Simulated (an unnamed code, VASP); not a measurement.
**TiSe2 in two plane-wave programs**

Wanted: the spread between two codes on one cell, functional and k mesh.

Calculated with the unnamed code; plane waves, with VASP 6.6.1 beside it; band structure at PBE.

## Step 1: The starting structure

The structure is trigonal, space group P-3m1 (No. 164). The conventional cell has a = 3.536 Å, b = 3.536 Å, c = 6.004 Å, α = 90.00°, β = 90.00°, γ = 120.00°. Nearest to Se lie 3 Ti at 2.56 Å. Ti has 6 Se at 2.56 Å nearest. Farther neighbours and most contacts between anions are not listed.

## Step 2: unnamed code: band structure, PBE

The unnamed code runs on its default PAW (the set named soft_2) files.

The same path points are solved in both programs, so levels can be compared one by one.

Contents of input.yaml:

```yaml
crystal:
  lattice:
    - [3.536, 0.0, 0.0]
    - [-1.768, 3.0622658278, 0.0]
    - [0.0, 0.0, 6.004]
  atoms:
    - { symbol: Se, position: [0.6666666667, 0.3333333333, 0.7431987793] }
    - { symbol: Se, position: [0.3333333333, 0.6666666667, 0.2568012207] }
    - { symbol: Ti, position: [0.0, 0.0, 0.0] }
hamiltonian:
  xc: pbe
  pseudopotentials: { kind: paw }
kpoints:
  mp_grid: { grid: [6, 6, 4] }
  band_path:
    path:
      - [0.0, 0.0, 0.0]
      - [0.13636, 0.0, 0.0]
      - [0.31818, 0.0, 0.0]
      - [0.5, 0.0, 0.0]
      - [0.4697, 0.06061, 0.0]
      - [0.40909, 0.18182, 0.0]
      - [0.34848, 0.30303, 0.0]
      - [0.30303, 0.30303, 0.0]
      - [0.18182, 0.18182, 0.0]
      - [0.06061, 0.06061, 0.0]
      - [0.0, 0.0, 0.0]
      - [0.0, 0.0, 0.18182]
      - [0.0, 0.0, 0.36364]
      - [0.0, 0.0, 0.5]
      - [0.13636, 0.0, 0.5]
      - [0.31818, 0.0, 0.5]
      - [0.5, 0.0, 0.5]
      - [0.4697, 0.06061, 0.5]
      - [0.40909, 0.18182, 0.5]
      - [0.34848, 0.30303, 0.5]
      - [0.30303, 0.30303, 0.5]
      - [0.18182, 0.18182, 0.5]
      - [0.06061, 0.06061, 0.5]
      - [0.5, 0.0, 0.5]
      - [0.5, 0.0, 0.31818]
      - [0.5, 0.0, 0.13636]
      - [0.5, 0.0, 0.0]
      - [0.33333, 0.33333, 0.13636]
      - [0.33333, 0.33333, 0.31818]
      - [0.33333, 0.33333, 0.5]
    npoints: 1
scf:
  occupations: { method: gaussian, width: 0.01 }
  n_extra_bands: 7
output:
  forces: true
  stress: true
  eigenvalues: true
```

Launch:

```
> dft run input.yaml --threads 2 --pin off --max-ram 4608MiB --backend cpu --events-out ev --progress --plain --runs-dir out
```

Numbers of over 12 decimals in the logs are rounded to 6 here.

The log of the run:

```text
scf.n_extra_bands = 7 over 22 filled bands (N_el = 44.0): the run solves 29 bands
Engine: dft, aarch64-unknown-linux-gnu
Pseudopotentials: kind: paw
Pseudopotential: Se, paw, valence charge 16, recommended cutoff 420 eV (normal), Se.paw
Pseudopotential: Ti, paw, valence charge 12, recommended cutoff 420 eV (normal), Ti.paw
Functional definition: PBE
  parameter kappa = 0.804
  parameter beta = 0.066725
  exchange = pbe_x(kappa = kappa, mu = beta*pi^2/3)
  correlation = pbe_c(beta = beta)
Crystal: 3 atoms, lattice volume = 65.012 Å³
Basis set: ecut = 420 eV, 1287 PW (Γ), exchange–correlation on 48×48×90 points (8 copies of the dense FFT grid, shifted against one another)
Bands: 29, of which v1, the nominal top of the filled ones, is band 22 counted from 1 (21 counted from 0)
Symmetry: 12 space group operations
Space group: P-3m1 (ITA 164), of the structure as read, at distance tolerance 4.0e-5 Å
k-points: 24 of 144
Non-local potential: Se, projectors of the file, l = 0: 2, l = 1: 2, l = 2: 3, l = 3: 1
Non-local potential: Ti, projectors of the file, l = 0: 3, l = 1: 2, l = 2: 3, l = 3: 1
PAW form: soft (Blöchl's): semilocal exchange-correlation on the pseudo side does not see the compensation charge
PAW one-centre angular grid: Se, 590 points (default); XC on 64 Gauss nodes
PAW one-centre angular grid: Ti, 590 points (default); XC on 64 Gauss nodes
Initial density: superposition of atomic densities (neutral atoms: chi_scale 0, normalization atom), corrected by the library's trained network
Initial wavefunctions: pseudopotential atomic-orbital guess
Functional: x = pbe(κ = 0.804, μ = 0.219515), c = pbe(β = 0.066725)
SCF iter   1: F=—  HF=-13441.156763 eV  |F-HF|=—  |Δ(HF+E_count)|=         —  Δρ=2.30e-3  dr2=7.24e-3  ethr=1.77e-3  ⟨swp⟩=6.1  Hψ=2651  notcnv=0
preconditioner: auto → LDOS  [insulator: Δε(μ)=0.010 eV  Ē_g=8.613 eV  σ=0.010 eV  W_gap=0.53  n_scr=22 (ndim 8)  ℏωp=18.4 eV  f_vac=0.030  D(μ)=7.24/eV (n_scr^D=98)  ε∞_Penn≈5.6  β→1.0]
SCF iter   2: F=—  HF=-13441.157043 eV  |F-HF|=—  |Δ(HF+E_count)|=   2.80e-4  Δρ=1.06e-3  dr2=8.47e-4  ethr=1.65e-5  ⟨swp⟩=2.0  Hψ=1116  notcnv=0  defer=49
SCF iter   3: F=—  HF=-13441.157044 eV  |F-HF|=—  |Δ(HF+E_count)|=   1.98e-7  Δρ=7.12e-4  dr2=7.39e-4  ethr=1.93e-6  ⟨swp⟩=2.0  Hψ=970  notcnv=0  defer=49
SCF iter   4: F=—  HF=-13441.156969 eV  |F-HF|=—  |Δ(HF+E_count)|=   7.46e-5  Δρ=2.55e-4  dr2=7.51e-5  ethr=1.68e-6  ⟨swp⟩=2.0  Hψ=1109  notcnv=0  defer=49
SCF iter   5: F=—  HF=-13441.156969 eV  |F-HF|=—  |Δ(HF+E_count)|=   3.80e-7  Δρ=1.33e-4  dr2=1.62e-5  ethr=1.71e-7  ⟨swp⟩=2.0  Hψ=1139  notcnv=0  defer=49
SCF iter   6: F=—  HF=-13441.156969 eV  |F-HF|=—  |Δ(HF+E_count)|=   8.61e-7  Δρ=2.16e-5  dr2=1.91e-7  ethr=3.69e-8  ⟨swp⟩=2.2  Hψ=896  notcnv=0  defer=49
SCF iter   7: F=-13441.156969 eV  HF=-13441.156969 eV  |F-HF|=2.96e-9  |Δ(HF+E_count)|=   3.67e-7  Δρ=6.23e-6  dr2=2.48e-8  ethr=2.27e-10  ⟨swp⟩=8.0  Hψ=3018  notcnv=0
SCF 1 converged in 7 iterations: F = -13441.156969 eV  dr2 = 2.48e-8
  greatest PAW one-centre occupation: 1.000 electrons in one spin orbital (limit 2), on the Se atom at site 1 (counted from 0), in its partial waves of l = 2
NSCF: frozen V_eff on 30 k-points
SCF converged after 7 iterations
Free energy (F): -13441.156969 eV
Harris-Foulkes:  -13441.156969 eV  (|F-HF|=2.96e-9)
Internal energy: -13441.156568 eV  (E = F + TS)
E sigma→0 (E₀):  -13441.156768 eV
Entropy (-TS):   -0.000401 eV (-0.134 meV/atom)
Fermi energy:    9.680076 eV
--- Per-component energies (eV) ---
  E_band       = -922.160156
  E_kinetic    = 509.223233
  E_local      = -5756.349028  (includes V_loc(G=0)·N_el)
  E_nonlocal   = -1184.970131
  E_hartree    = 2780.281527
  E_xc         = -306.898540
  E_vxc        = -319.651696  (∫ρ·V_xc dr)
  E_paw        = -4869.008604  (= ΣΔE_a)
  E_vpaw       = 269.025096  (= ΣTr[D̂ρ^β])
  E_aug_tail   = -0.001083  (compensation charges beyond the density's cutoff)
  E_ewald      = -4613.433942
  E_smearing   = -0.000401  (= −TS)
  E_closure    = 0.000000  (closes the sum)
  Σ components = -13441.156969   (vs F -13441.156969, Δ=0.00e0)
--- Forces (eV/Å), atoms counted from 1 ---
  atom   1  Se    -0.00000000     0.00000000     0.00820725
  atom   2  Se    -0.00000000    -0.00000000    -0.00820725
  atom   3  Ti    -0.00000000    -0.00000000     0.00000000
  max |Σ_I F_I| component: 4.63e-18 eV/Å
--- Stress (GPa, compression-positive) ---
        0.492522       0.000000      -0.000000
       -0.000000       0.492522      -0.000000
       -0.000000      -0.000000       2.053405
  P = ⅓ Tr σ = 1.0128 GPa (10.128 kbar)
--- Band table (eV; the first three rows and the last of 24) ---
  k-point 0: bands = [... 18 lower, 7.3844, 9.8541, 10.1311, 10.1311, 10.1402, 10.1402, 10.2945, 12.9401, ... 3 higher]
  k-point 1: bands = [... 18 lower, 7.4127, 8.4871, 10.0203, 10.0203, 10.1266, 10.1266, 10.7538, 13.1074, ... 3 higher]
  k-point 2: bands = [... 18 lower, 7.4424, 7.4424, 9.9121, 9.9121, 10.1170, 10.1170, 10.8691, 13.2721, ... 3 higher]
  k-point 23: bands = [... 18 lower, 5.8763, 6.5180, 7.5899, 7.5899, 10.7884, 10.9159, 10.9159, 13.0588, ... 3 higher]
```

Run time: 2.7 s. Hardware: 2 threads of Arm Neoverse V1, shared host; peak memory 0.35 GiB.

Reading the cycles: dr2 is the Hartree energy of the density residual (eV), the measure of convergence; HF is the Harris–Foulkes estimate of the energy, which meets the free energy F at convergence.

## Step 3: VASP: band structure, PBE

The same cell, functional, mesh and smearing now go to VASP, with its own data sets and cutoff.

Lines of VASP's logs that name or quote its potential files are left out.

Contents of INCAR:

```
SYSTEM = TiSe2
PREC = Accurate
ENCUT = 410
EDIFF = 1E-08
NELM = 100
ISMEAR = 0
SIGMA = 0.01
LREAL = .FALSE.
ALGO = Normal
GGA = PE
NBANDS = 18
LASPH = .TRUE.
LORBIT = 11
LWAVE = .TRUE.
LCHARG = .FALSE.
KPAR = 4
```

Contents of POSCAR:

```
TiSe2
1.0
    3.5360000000      0.0000000000      0.0000000000
   -1.7680000000      3.0622658278      0.0000000000
    0.0000000000      0.0000000000      6.0040000000
Se Ti
2 1
Direct
    0.6666666667      0.3333333333      0.7431987793
    0.3333333333      0.6666666667      0.2568012207
    0.0000000000      0.0000000000      0.0000000000
```

Contents of KPOINTS:

```
Automatic mesh
0
Gamma
6 6 4
0 0 0
```

Contents of KPOINTS_OPT:

```
Line mode
12
Line-mode
Reciprocal
  0.00000000   0.00000000   0.00000000 GAMMA
  0.50000000   0.00000000   0.00000000 M

  0.50000000   0.00000000   0.00000000 M
  0.33333333   0.33333333   0.00000000 K

  0.33333333   0.33333333   0.00000000 K
  0.00000000   0.00000000   0.00000000 GAMMA

  0.00000000   0.00000000   0.00000000 GAMMA
  0.00000000   0.00000000   0.50000000 A

  0.00000000   0.00000000   0.50000000 A
  0.50000000   0.00000000   0.50000000 L

  0.50000000   0.00000000   0.50000000 L
  0.33333333   0.33333333   0.50000000 H

  0.33333333   0.33333333   0.50000000 H
  0.00000000   0.00000000   0.50000000 A

  0.50000000   0.00000000   0.50000000 L
  0.50000000   0.00000000   0.00000000 M

  0.33333333   0.33333333   0.00000000 K
  0.33333333   0.33333333   0.50000000 H
```

Potentials, in the order of the species: Se_GW and Ti_sv_GW (PBE family, release 64).

Launch:

```
> mpirun -np 4 vasp_std
```

The log of the run:

```text
[banner, memory and clock lines left out]
running    4 mpi-ranks, on    1 nodes
 distrk:  each k-point on    1 cores,    4 groups
 distr:  one band on    1 cores,    1 groups

 POSCAR found type information on POSCAR SeTi
 POSCAR found :  2 types and       3 ions
 LDA part: xc-table for (Slater+PW92), standard interpolation
 POSCAR, INCAR and KPOINTS ok, starting setup
 FFT: planning ... GRIDC
 FFT: planning ... GRID_SOFT
 FFT: planning ... GRID
 WAVECAR not read
 entering main loop
       N       E                     dE             d eps       ncg     rms          rms(c)
DAV:   1     0.181678880364E+03    0.18168E+03   -0.10227E+04   946   0.106E+03
DAV:   2    -0.962252569855E+01   -0.19130E+03   -0.18547E+03  1376   0.450E+02
DAV:   3    -0.255874670434E+02   -0.15965E+02   -0.15328E+02  1432   0.124E+02
DAV:   4    -0.258909019616E+02   -0.30343E+00   -0.30219E+00  1280   0.146E+01
DAV:   5    -0.259035185379E+02   -0.12617E-01   -0.12599E-01  1464   0.340E+00    0.115E+01
DAV:   6    -0.220624132503E+02    0.38411E+01   -0.44322E+01  1372   0.626E+01    0.113E+01
DAV:   7    -0.208658664354E+02    0.11965E+01   -0.27345E+01  1606   0.633E+01    0.449E+00
DAV:   8    -0.206282180593E+02    0.23765E+00   -0.62782E+00  1432   0.253E+01    0.388E+00
DAV:   9    -0.204039275306E+02    0.22429E+00   -0.22151E+00  1526   0.178E+01    0.876E-01
DAV:  10    -0.203934736950E+02    0.10454E-01   -0.74438E-02  1350   0.207E+00    0.443E-01
DAV:  11    -0.203910519405E+02    0.24218E-02   -0.50700E-02  1520   0.248E+00    0.231E-01
DAV:  12    -0.203898944085E+02    0.11575E-02   -0.92178E-03  1520   0.102E+00    0.326E-02
DAV:  13    -0.203898927013E+02    0.17071E-05   -0.37047E-04  1446   0.185E-01    0.172E-02
DAV:  14    -0.203898863005E+02    0.64009E-05   -0.66281E-05  1464   0.832E-02    0.488E-03
DAV:  15    -0.203898874326E+02   -0.11321E-05   -0.10650E-05  1448   0.435E-02    0.492E-03
DAV:  16    -0.203898868208E+02    0.61177E-06   -0.11726E-06  1488   0.137E-02    0.204E-03
DAV:  17    -0.203898868008E+02    0.19985E-07   -0.69453E-07  1584   0.957E-03    0.442E-04
DAV:  18    -0.203898868115E+02   -0.10677E-07   -0.29524E-08   784   0.209E-03    0.511E-05
DAV:  19    -0.203898868096E+02    0.18927E-08   -0.39812E-09   650   0.117E-03
   1 F= -.20389887E+02 E0= -.20389680E+02  d E =-.414216E-03
 Start KPOINTS_OPT (optional k-point list driver)
k-point batch [1-24\108]
       N       E                     dE             ncg
DAV:   1    -0.188966484413E+04   -0.15564E+05      992
DAV:   2    -0.648916981612E+04   -0.45995E+04     1382
DAV:   3    -0.686667443762E+04   -0.37750E+03     1418
DAV:   4    -0.687742502069E+04   -0.10751E+02     1248
DAV:   5    -0.687789455126E+04   -0.46953E+00     1480
DAV:   6    -0.687789944742E+04   -0.48962E-02     1288
DAV:   7    -0.687789972714E+04   -0.27971E-03     1424
DAV:   8    -0.687789972991E+04   -0.27758E-05     1160
DAV:   9    -0.687789973003E+04   -0.11388E-06     1196
DAV:  10    -0.687789973003E+04   -0.35234E-08      944
[...]
k-point batch [97-108\108]
       N       E                     dE             ncg
DAV:   1     0.794790964414E+04   -0.11092E+05      488
DAV:   2     0.567287285491E+04   -0.22750E+04      682
DAV:   3     0.549093038011E+04   -0.18194E+03      692
DAV:   4     0.548738762858E+04   -0.35428E+01      656
DAV:   5     0.548727119133E+04   -0.11644E+00      670
DAV:   6     0.548726989500E+04   -0.12963E-02      600
DAV:   7     0.548726984519E+04   -0.49806E-04      664
DAV:   8     0.548726984475E+04   -0.44307E-06      576
DAV:   9     0.548726984474E+04   -0.84856E-08      536
 writing wavefunctions
```

From OUTCAR (step 3):

```text
ion  position               nearest neighbor table
   1  0.667  0.333  0.743-   3 2.56   3 2.56   3 2.56
   2  0.333  0.667  0.257-   3 2.56   3 2.56   3 2.56
   3  0.000  0.000  0.000-   1 2.56   2 2.56   1 2.56   2 2.56   1 2.56   2 2.56

  LATTYP: Found a hexagonal cell.
 ALAT       =     3.5360000000
 C/A-ratio  =     1.6979638009

 Subroutine GETGRP returns: Found 12 space group operations
 (whereof 12 operations were pure point group operations)

The static configuration has the point symmetry D_3d.

 Found     24 irreducible k-points:

   k-points           NKPTS =     24   k-points in BZ     NKDIM =     24   number of bands    NBANDS=     18

   dimension x,y,z NGX =    24 NGY =   24 NGZ =   40
   dimension x,y,z NGXF=    48 NGYF=   48 NGZF=   80

   ENCUT  =  410.0 eV  30.13 Ry    5.49 a.u.   5.84  5.84  9.91*2*pi/ulx,y,z

   NELECT =      24.0000    total number of electrons

 k-points in reciprocal lattice and weights: Automatic mesh
   0.00000000  0.00000000  0.00000000       0.007
   0.16666667 -0.00000000  0.00000000       0.042
   0.33333333 -0.00000000  0.00000000       0.042
   0.50000000 -0.00000000  0.00000000       0.021
   0.16666667  0.16666667  0.00000000       0.042
   0.33333333  0.16666667  0.00000000       0.083
   0.33333333  0.33333333  0.00000000       0.014
   0.00000000  0.00000000  0.25000000       0.014
   0.16666667 -0.00000000  0.25000000       0.042
[...]
0.33333333  0.16666667  0.50000000       0.083
   0.33333333  0.33333333  0.50000000       0.014

 average (electrostatic) potential at core
       1 -53.2589       2 -53.2589       3 -99.9031

 E-fermi :   4.7999

 k-point     1 :       0.0000    0.0000    0.0000
  band No.  band energies     occupation
    ...
      5      -9.1682      2.00000
      6      -7.7430      2.00000
      7      -0.5669      2.00000
      8       2.5029      2.00000
      9       2.5029      2.00000
     10       4.9770      0.00000
     11       5.2506      0.00000
     12       5.2506      0.00000
     13       5.2612      0.00000
     14       5.2612      0.00000
    ...

 k-point     2 :       0.1667   -0.0000    0.0000
  band No.  band energies     occupation
    ...
      8       1.9062      2.00000
      9       2.5710      2.00000
     10       3.1626      2.00000
     11       4.2101      2.00000
     12       4.6543      2.00000
     13       5.2209      0.00000
     14       5.9520      0.00000
     15       6.0377      0.00000
     16       7.7329      0.00000
     17       8.0142      0.00000
    ...

 k-point     3 :       0.3333   -0.0000    0.0000
  band No.  band energies     occupation
    ...
      8       0.8921      2.00000
      9       1.3484      2.00000
     10       2.5956      2.00000
     11       3.2882      2.00000
     12       3.5507      2.00000
     13       4.9769      0.00000
     14       6.1487      0.00000
     15       6.3815      0.00000
     16       8.0779      0.00000
     17       8.2479      0.00000
    ...

  Total       -0.0192432     -0.0192432      0.6148491     -0.0000000      0.0000000      0.0000000
  in kB       -0.4742335     -0.4742335     15.1524649     -0.0000000      0.0000000      0.0000000
  external PRESSURE =       4.7346660 kB  Pullay stress =       0.0000000 kB

  energy-cutoff  :      410.00
  volume of cell :       65.01
      direct lattice vectors                 reciprocal lattice vectors
     3.536000000  0.000000000  0.000000000     0.282805430  0.163277791  0.000000000
    -1.768000000  3.062265828  0.000000000     0.000000000  0.326555582  0.000000000
     0.000000000  0.000000000  6.004000000     0.000000000  0.000000000  0.166555630

 POSITION                                       TOTAL-FORCE (eV/Angst)
 -----------------------------------------------------------------------------------
      1.76800      1.02076      4.46217         0.000000     -0.000000     -0.000157
     -0.00000      2.04151      1.54183        -0.000000      0.000000      0.000157
      0.00000      0.00000      0.00000        -0.000000      0.000000      0.000000
 -----------------------------------------------------------------------------------
    total drift:                                0.000000      0.000000     -0.000000

  FREE ENERGIE OF THE ION-ELECTRON SYSTEM (eV)
  ---------------------------------------------------
  free  energy   TOTEN  =       -20.3898868096 eV

  energy  without entropy=      -20.3894725938  energy(sigma->0) =      -20.38967970

 total charge
# of ion       s       p       d       f       tot
--------------------------------------------------
    1        1.464   2.317   0.035   0.000   3.816
    2        1.464   2.317   0.035   0.000   3.816
    3        2.193   6.028   1.582   0.008   9.810
--------------------------------------------------
tot          5.120  10.663   1.651   0.008  17.442

[... 3 further parts left out ...]
```

The run ends at a pressure of 0.47 GPa, with forces up to 1.6e-4 eV/Å.

## Step 4: Side by side

Known differences besides the PAW data sets themselves: the data sets hold 44 valence electrons in the unnamed code (default PAW (the set named soft_2) files) and 24 in VASP; the cutoff is 420 eV in the unnamed code and 410 eV in VASP. Total energies have different zeros and are not compared.

At this near-relaxed geometry the largest component of a force difference is 8 meV/Å. Levels from 3 eV below to 2 eV above the Fermi level differ by 1 meV r.m.s. and 5 meV at most; each VASP level is matched to the nearest of the unnamed code, which flatters the figure a little.

## Step 5: Looking for the cause

An all-electron run, which needs no data sets, serves as referee.

```csv
run,r.m.s. difference of levels near the Fermi level (meV)
as above,1.5
The unnamed code's all-electron LAPW method,1.5
```

The further unnamed-code run took 15 s on 2 threads of Arm Neoverse V1, shared host.

## Step 6: Outcome

| Quantity | Value |
| --- | --- |
| r.m.s. difference of levels near the Fermi level (band structure, PBE) | 1.5 meV |

The r.m.s. difference of levels near the Fermi level is 1.5 meV (band structure, PBE), within the 80 meV picked in this series as the mark of a large difference. For band structure, PBE: no further run halves the r.m.s. difference of levels near the Fermi level; only the unnamed code's side was varied. The all-electron run, which needs no data set, lies 1.5 meV from VASP, against 1.5 for the unnamed code's PAW result. How closely two codes agree says nothing of how well the functional describes the real material.

[Lines on the potential files, build, host, timing and source positions are cut from VASP's logs without a mark.]

[Logs are printed without paths, hosts, clocks, repeated set-up lines and the standing remarks that a program may print on its own settings, such as how far it seeks lower states.]

[Hosts, paths, dates, database ids (printed as entryN), source tags and the programs' standing remarks are cut or masked in the printed files.]
